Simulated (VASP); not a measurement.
# VSe (P6_3/mmc) in VASP: single point with r2SCAN+U

Aim: the single point of VSe with r2SCAN+U.

Everything below comes from runs of VASP 6.6.1. Logs are shortened: lines on timing, memory, paths and dates and some standing lists are left out, and cuts for length are marked.

**1. Starting point**

It takes space group P6_3/mmc (No. 194, hexagonal). Conventional cell: a = 3.582 Å, b = 3.582 Å, c = 5.992 Å, α = 90.00°, β = 90.00°, γ = 120.00°. Around V (site symmetry -3m) lie 6 Se at 2.55 Å. Se (site symmetry -6m2) has 6 V at 2.55 Å as nearest neighbours.

**2. Single point, r2SCAN+U**

Contents of POSCAR:

```
VSe
1.0
    3.5819995000      0.0000000000      0.0000000000
   -1.7909997500      3.1021025600      0.0000000000
    0.0000000000      0.0000000000      5.9920013300
V Se
2 2
Direct
    0.0000000000      0.0000000000      0.0000000000
    0.0000000000      0.0000000000      0.5000000000
    0.3333333333      0.6666666667      0.2500000000
    0.6666666667      0.3333333333      0.7500000000
```

Contents of INCAR.step1:

```
SYSTEM = VSe
PREC     = Accurate       ! precision mode
ENCUT    = 520            ! plane-wave cutoff, eV
ISMEAR   = 0              ! smearing method
SIGMA    = 0.05           ! smearing width, eV
LREAL    = .False.        ! projectors in reciprocal space
LASPH    = .True.         ! aspherical terms in the spheres
NELM     = 150            ! most SCF steps
LMAXMIX  = 4              ! l up to which the mixer works
LDAU     = .True.         ! DFT+U
LDAUTYPE = 2            
LDAUL    = 2 -1           ! shell
LDAUU    = 1 0            ! U, eV
LDAUJ    = 0 0          
NBANDS   = 27             ! bands
GGA      = PE             ! functional
ALGO     = Normal         ! electronic algorithm
EDIFF    = 1E-4           ! SCF threshold, eV
LWAVE    = .True.         ! write WAVECAR
LCHARG   = .False.        ! write CHGCAR
```

Contents of INCAR.step2:

```
SYSTEM = VSe
PREC     = Accurate       ! precision mode
ENCUT    = 520            ! plane-wave cutoff, eV
EDIFF    = 1E-6           ! SCF threshold, eV
ISMEAR   = 0              ! smearing method
SIGMA    = 0.05           ! smearing width, eV
LREAL    = .False.        ! projectors in reciprocal space
LASPH    = .True.         ! aspherical terms in the spheres
NELM     = 150            ! most SCF steps
ALGO     = Normal         ! electronic algorithm
ISIF     = 2              ! what is computed and relaxed
LWAVE    = .False.        ! write WAVECAR
LCHARG   = .True.         ! write CHGCAR
LMAXMIX  = 4              ! l up to which the mixer works
LDAU     = .True.         ! DFT+U
LDAUTYPE = 2            
LDAUL    = 2 -1           ! shell
LDAUU    = 1 0            ! U, eV
LDAUJ    = 0 0          
LDAUPRINT= 1            
METAGGA  = R2SCAN         ! meta-GGA
LMIXTAU  = .True.       
LELF     = .True.         ! ELF
LVHAR    = .True.       
NBANDS   = 27             ! bands
ISTART   = 1
```

Contents of KPOINTS:

```
regular mesh
0
Gamma
  6 6 3
  0 0 0
```

Potentials or basis: VASP PAW PBE potentials, release 64 (V_sv, Se).

Started as:

```console
$ cat potpaw_PBE.64/V_sv/POTCAR potpaw_PBE.64/Se/POTCAR > POTCAR
$ cp INCAR.step1 INCAR
$ mpirun -np 1 vasp_std > vasp.out
$ cp INCAR.step2 INCAR
$ mpirun -np 1 vasp_std > vasp.out
```

OUTCAR:

```text
SYSTEM = VSe
   PREC = Accurate
   ENCUT = 520
   EDIFF = 1E-6
   ISMEAR = 0
   LREAL = .False.
   LASPH = .True.
   NELM = 150
   ISIF = 2
   METAGGA = R2SCAN
   ISTART = 1

 ion  position               nearest neighbor table
   1  0.000  0.000  0.000-   3 2.55   4 2.55   4 2.55   3 2.55   4 2.55   3 2.55
   2  0.000  0.000  0.500-   3 2.55   4 2.55   4 2.55   3 2.55   4 2.55   3 2.55
   3  0.333  0.667  0.250-   1 2.55   2 2.55   1 2.55   2 2.55   1 2.55   2 2.55
   4  0.667  0.333  0.750-   1 2.55   2 2.55   1 2.55   2 2.55   1 2.55   2 2.55

  LATTYP: Found a hexagonal cell.
 ALAT       =     3.5819995000
 C/A-ratio  =     1.6728090917

  Lattice vectors:

 A1 = (   3.5819995000,   0.0000000000,   0.0000000000)
 A2 = (  -1.7909997500,   3.1021025600,   0.0000000000)
 A3 = (   0.0000000000,   0.0000000000,   5.9920013300)

Analysis of symmetry for initial positions (statically):
=====================================================================
 Subroutine PRICEL returns:
 Original cell was already a primitive cell.

 Routine SETGRP: Setting up the symmetry group for a
 hexagonal supercell.

 Subroutine GETGRP returns: Found 24 space group operations
 (whereof 12 operations were pure point group operations)
 out of a pool of 24 trial point group operations.

The static configuration has the point symmetry D_3d.
 The point group associated with its full space group is D_6h.

Analysis of symmetry for dynamics (positions and initial velocities):
=====================================================================
 Subroutine PRICEL returns:
 Original cell was already a primitive cell.

 Routine SETGRP: Setting up the symmetry group for a
 hexagonal supercell.

 Subroutine GETGRP returns: Found 24 space group operations
 (whereof 12 operations were pure point group operations)
 out of a pool of 24 trial point group operations.

The dynamic configuration has the point symmetry D_3d.
 The point group associated with its full space group is D_6h.

 Subroutine INISYM returns: Found 24 space group operations
 (whereof 12 operations are pure point group operations),
 and found     1 'primitive' translations

----------------------------------------------------------------------------------------

                                     Primitive cell

  volume of cell :      66.5815

  direct lattice vectors                    reciprocal lattice vectors
     3.581999500  0.000000000  0.000000000     0.279173685  0.161181002  0.000000000
    -1.790999750  3.102102560  0.000000000     0.000000000  0.322362005  0.000000000
     0.000000000  0.000000000  5.992001330     0.000000000  0.000000000  0.166889149

  length of vectors
     3.581999500  3.581999497  5.992001330     0.322362004  0.322362005  0.166889149

  position of ions in fractional coordinates (direct lattice)
     0.000000000  0.000000000  0.000000000
     0.000000000  0.000000000  0.500000000
     0.333333333  0.666666667  0.250000000
     0.666666667  0.333333333  0.750000000

  ion indices of the primitive-cell ions
   primitive index   ion index
                 1           1
                 2           2
                 3           3
                 4           4

----------------------------------------------------------------------------------------

 KPOINTS: regular mesh

Automatic generation of k-mesh.
 Grid dimensions read from file:
 generate k-points for:    6    6    3

[... 71 lines left out ...]
     AMIX     =   0.40;   BMIX     =  1.00
     AMIX_MAG =   1.60;   BMIX_MAG =  1.00
  volume/ion in A,a.u.               =      16.65       112.33
  Fermi-wavevector in a.u.,A,eV,Ry     =   1.357953  2.566160 25.089649  1.844037
  Thomas-Fermi vector in A             =   2.484828
   LORBIT       =      0    0 simple, 1 ext, 2 COOP (PROOUT), +10 PAW based schemes
 LDA+U is selected, type is set to LDAUTYPE =  2
   angular momentum for each species LDAUL =     2   -1
   U (eV)           for each species LDAUU =   1.0  0.0
   J (eV)           for each species LDAUJ =   0.0  0.0
   METAGGA = R2SCAN    functional components
   LHFCALC =     F    Hartree Fock is set to
   AEXX    =    0.0000 exact exchange contribution
   IVDW    =     0    specifies the selected vdW correction
   LEPSILON=     F    determine dielectric tensor
   LRPA    =     F    only Hartree local field effects (RPA)
 non-spin polarized calculation
 Gauss-broadening in eV      SIGMA  =   0.05
  energy-cutoff  :      520.00
  volume of cell :       66.58
 maximum number of plane-waves:      1822
 NGX is ok and might be reduce to    28
   NGX = 13   NGY = 13   NGZ = 23

atom =   1  type =  1  l = 2

 onsite density matrix

spin component  1

  0.3049 -0.0000  0.0000  0.1173  0.0000
 -0.0000  0.3419 -0.0000 -0.0000  0.1173
  0.0000 -0.0000  0.2742  0.0000 -0.0000
  0.1173 -0.0000  0.0000  0.3419  0.0000
  0.0000  0.1173 -0.0000  0.0000  0.3049

spin component  2

  0.3049 -0.0000  0.0000  0.1173  0.0000
 -0.0000  0.3419 -0.0000 -0.0000  0.1173
  0.0000 -0.0000  0.2742  0.0000 -0.0000
  0.1173 -0.0000  0.0000  0.3419  0.0000
  0.0000  0.1173 -0.0000  0.0000  0.3049

 occupancies and eigenvectors

  o =  0.2046  v =  0.0000 -0.6497  0.0000 -0.0000  0.7602  0.0000  0.0000  0.0000  0.0000  0.0000      0.0000  0.0000  0.0000  0.0000  0.0000  0.0000  0.0000  0.0000  0.0000  0.0000
  o =  0.2046  v =  0.0000  0.0000  0.0000  0.0000  0.0000  0.0000 -0.6497  0.0000 -0.0000  0.7602      0.0000  0.0000  0.0000  0.0000  0.0000  0.0000  0.0000  0.0000  0.0000  0.0000
  o =  0.2046  v =  0.0000  0.0000  0.0000  0.0000  0.0000 -0.7602  0.0000  0.0000  0.6497  0.0000      0.0000  0.0000  0.0000  0.0000  0.0000  0.0000  0.0000  0.0000  0.0000  0.0000
  o =  0.2046  v = -0.7602  0.0000  0.0000  0.6497  0.0000  0.0000  0.0000  0.0000  0.0000  0.0000      0.0000  0.0000  0.0000  0.0000  0.0000  0.0000  0.0000  0.0000  0.0000  0.0000
  o =  0.2742  v =  0.0000 -0.0000 -1.0000 -0.0000  0.0000  0.0000  0.0000  0.0000  0.0000  0.0000      0.0000  0.0000  0.0000  0.0000  0.0000  0.0000  0.0000  0.0000  0.0000  0.0000
  o =  0.2742  v =  0.0000  0.0000  0.0000  0.0000  0.0000  0.0000 -0.0000 -1.0000 -0.0000  0.0000      0.0000  0.0000  0.0000  0.0000  0.0000  0.0000  0.0000  0.0000  0.0000  0.0000
  o =  0.4421  v =  0.0000 -0.7602  0.0000  0.0000 -0.6497  0.0000  0.0000  0.0000  0.0000  0.0000      0.0000  0.0000  0.0000  0.0000  0.0000  0.0000  0.0000  0.0000  0.0000  0.0000
  o =  0.4421  v =  0.0000  0.0000  0.0000  0.0000  0.0000  0.0000 -0.7602  0.0000  0.0000 -0.6497      0.0000  0.0000  0.0000  0.0000  0.0000  0.0000  0.0000  0.0000  0.0000  0.0000
  o =  0.4421  v =  0.6497  0.0000  0.0000  0.7602  0.0000  0.0000  0.0000  0.0000  0.0000  0.0000      0.0000  0.0000  0.0000  0.0000  0.0000  0.0000  0.0000  0.0000  0.0000  0.0000
  o =  0.4421  v =  0.0000  0.0000  0.0000  0.0000  0.0000  0.6497  0.0000  0.0000  0.7602  0.0000      0.0000  0.0000  0.0000  0.0000  0.0000  0.0000  0.0000  0.0000  0.0000  0.0000

atom =   2  type =  1  l = 2

 onsite density matrix

spin component  1

  0.3049  0.0000  0.0000 -0.1173  0.0000
  0.0000  0.3419  0.0000 -0.0000 -0.1173
  0.0000  0.0000  0.2742 -0.0000 -0.0000
 -0.1173 -0.0000 -0.0000  0.3419 -0.0000
  0.0000 -0.1173 -0.0000 -0.0000  0.3049

spin component  2

  0.3049  0.0000  0.0000 -0.1173  0.0000
  0.0000  0.3419  0.0000 -0.0000 -0.1173
  0.0000  0.0000  0.2742 -0.0000 -0.0000
 -0.1173 -0.0000 -0.0000  0.3419 -0.0000
  0.0000 -0.1173 -0.0000 -0.0000  0.3049

 occupancies and eigenvectors

  o =  0.2046  v =  0.0000  0.6497  0.0000  0.0000  0.7602  0.0000  0.0000  0.0000  0.0000  0.0000      0.0000  0.0000  0.0000  0.0000  0.0000  0.0000  0.0000  0.0000  0.0000  0.0000
  o =  0.2046  v =  0.0000  0.0000  0.0000  0.0000  0.0000  0.0000  0.6497  0.0000  0.0000  0.7602      0.0000  0.0000  0.0000  0.0000  0.0000  0.0000  0.0000  0.0000  0.0000  0.0000
  o =  0.2046  v =  0.0000  0.0000  0.0000  0.0000  0.0000 -0.7602  0.0000  0.0000 -0.6497  0.0000      0.0000  0.0000  0.0000  0.0000  0.0000  0.0000  0.0000  0.0000  0.0000  0.0000
  o =  0.2046  v = -0.7602  0.0000  0.0000 -0.6497  0.0000  0.0000  0.0000  0.0000  0.0000  0.0000      0.0000  0.0000  0.0000  0.0000  0.0000  0.0000  0.0000  0.0000  0.0000  0.0000
  o =  0.2742  v =  0.0000 -0.0000  1.0000  0.0000 -0.0000  0.0000  0.0000  0.0000  0.0000  0.0000      0.0000  0.0000  0.0000  0.0000  0.0000  0.0000  0.0000  0.0000  0.0000  0.0000
  o =  0.2742  v =  0.0000  0.0000  0.0000  0.0000  0.0000  0.0000 -0.0000  1.0000  0.0000 -0.0000      0.0000  0.0000  0.0000  0.0000  0.0000  0.0000  0.0000  0.0000  0.0000  0.0000
  o =  0.4421  v =  0.0000 -0.7602 -0.0000  0.0000  0.6497  0.0000  0.0000  0.0000  0.0000  0.0000      0.0000  0.0000  0.0000  0.0000  0.0000  0.0000  0.0000  0.0000  0.0000  0.0000
  o =  0.4421  v =  0.0000  0.0000  0.0000  0.0000  0.0000  0.0000 -0.7602 -0.0000  0.0000  0.6497      0.0000  0.0000  0.0000  0.0000  0.0000  0.0000  0.0000  0.0000  0.0000  0.0000
  o =  0.4421  v = -0.6497  0.0000 -0.0000  0.7602 -0.0000  0.0000  0.0000  0.0000  0.0000  0.0000      0.0000  0.0000  0.0000  0.0000  0.0000  0.0000  0.0000  0.0000  0.0000  0.0000
  o =  0.4421  v =  0.0000  0.0000  0.0000  0.0000  0.0000 -0.6497  0.0000 -0.0000  0.7602 -0.0000      0.0000  0.0000  0.0000  0.0000  0.0000  0.0000  0.0000  0.0000  0.0000  0.0000

 number of electron      37.9999997 magnetization

 Free energy of the ion-electron system (eV)
  ---------------------------------------------------
  ext. energy  EPLUGINS =         0.00000000
  ---------------------------------------------------
  free energy    TOTEN  =       -56.75941330 eV

  energy without entropy =      -56.74991748  energy(sigma->0) =      -56.75466539

 E-fermi :   8.5668     XC(G=0): -12.1354

 val. band max:        8.5634461360   @ k =   0.3333   0.1667   0.3333
 cond. band min:       8.6072514742   @ k =   0.1667   0.0000   0.3333
 fundamental gap:      0.0438053381
 Fermi energy:         8.5668497770

 k-point     1 :       0.0000    0.0000    0.0000
  band No.  band energies     occupation
      1     -58.8432      2.00000
      2     -58.8262      2.00000
      3     -31.7155      2.00000
      4     -31.5942      2.00000
      5     -31.5942      2.00000
      6     -31.5743      2.00000
[... 409 lines left out ...]
     26      11.5316      0.00000
     27      13.9720      0.00000

------------------------ aborting loop because EDIFF is reached ----------------------------------------

  FORCE on cell =-STRESS in cart. coord.  units (eV):
  Direction    XX          YY          ZZ          XY          YZ          ZX
  --------------------------------------------------------------------------------------
  -------------------------------------------------------------------------------------
  Total       -2.5623878     -2.5623878      1.7413450     -0.0000000      0.0000000      0.0000000
  in kB      -61.6597661    -61.6597659     41.9026819     -0.0000000      0.0000000      0.0000000
  external PRESSURE =     -27.1389500 kB  Pullay stress =       0.0000000 kB

 VOLUME and BASIS-vectors are now :
 -----------------------------------------------------------------------------
  energy-cutoff  :      520.00
  volume of cell :       66.58
      direct lattice vectors                 reciprocal lattice vectors
     3.581999500  0.000000000  0.000000000     0.279173685  0.161181002  0.000000000
    -1.790999750  3.102102560  0.000000000     0.000000000  0.322362005  0.000000000
     0.000000000  0.000000000  5.992001330     0.000000000  0.000000000  0.166889149

 POSITION                                       TOTAL-FORCE (eV/Angst)
 -----------------------------------------------------------------------------------
      0.00000      0.00000      0.00000        -0.000000      0.000000     -0.000000
      0.00000      0.00000      2.99600         0.000000      0.000000     -0.000000
     -0.00000      2.06807      1.49800         0.000000      0.000000     -0.000000
      1.79100      1.03403      4.49400        -0.000000     -0.000000      0.000000
 -----------------------------------------------------------------------------------
    total drift:                               -0.000000      0.000000      0.000000

  FREE ENERGIE OF THE ION-ELECTRON SYSTEM (eV)
  ---------------------------------------------------
  free  energy   TOTEN  =       -56.7594133030 eV

  energy  without entropy=      -56.7499174829  energy(sigma->0) =      -56.75466539
```

It took 2 min on 1 thread of Intel Xeon Platinum 8488C (Sapphire Rapids), shared host; peak memory 0.19 GiB.

Results:

```yaml
Free_energy: -56.7594 eV
Pressure: -2.7 GPa
Band_gap_on_the_k_mesh: none (metal or under the smearing width)
```

Eigenvalues of the final occupation matrices:
| site | spin | trace | eigenvalues |
| --- | --- | --- | --- |
| site 1 d | 1 | 1.57 | 0.20 0.20 0.27 0.44 0.44 |
| site 1 d | 2 | 1.57 | 0.20 0.20 0.27 0.44 0.44 |
| site 2 d | 1 | 1.57 | 0.20 0.20 0.27 0.44 0.44 |
| site 2 d | 2 | 1.57 | 0.20 0.20 0.27 0.44 0.44 |

Caveat: the PAW data sets were made with another functional, which shifts forces and pressure a little; the run has no spin polarisation; U without spin polarisation on a metal has little footing.
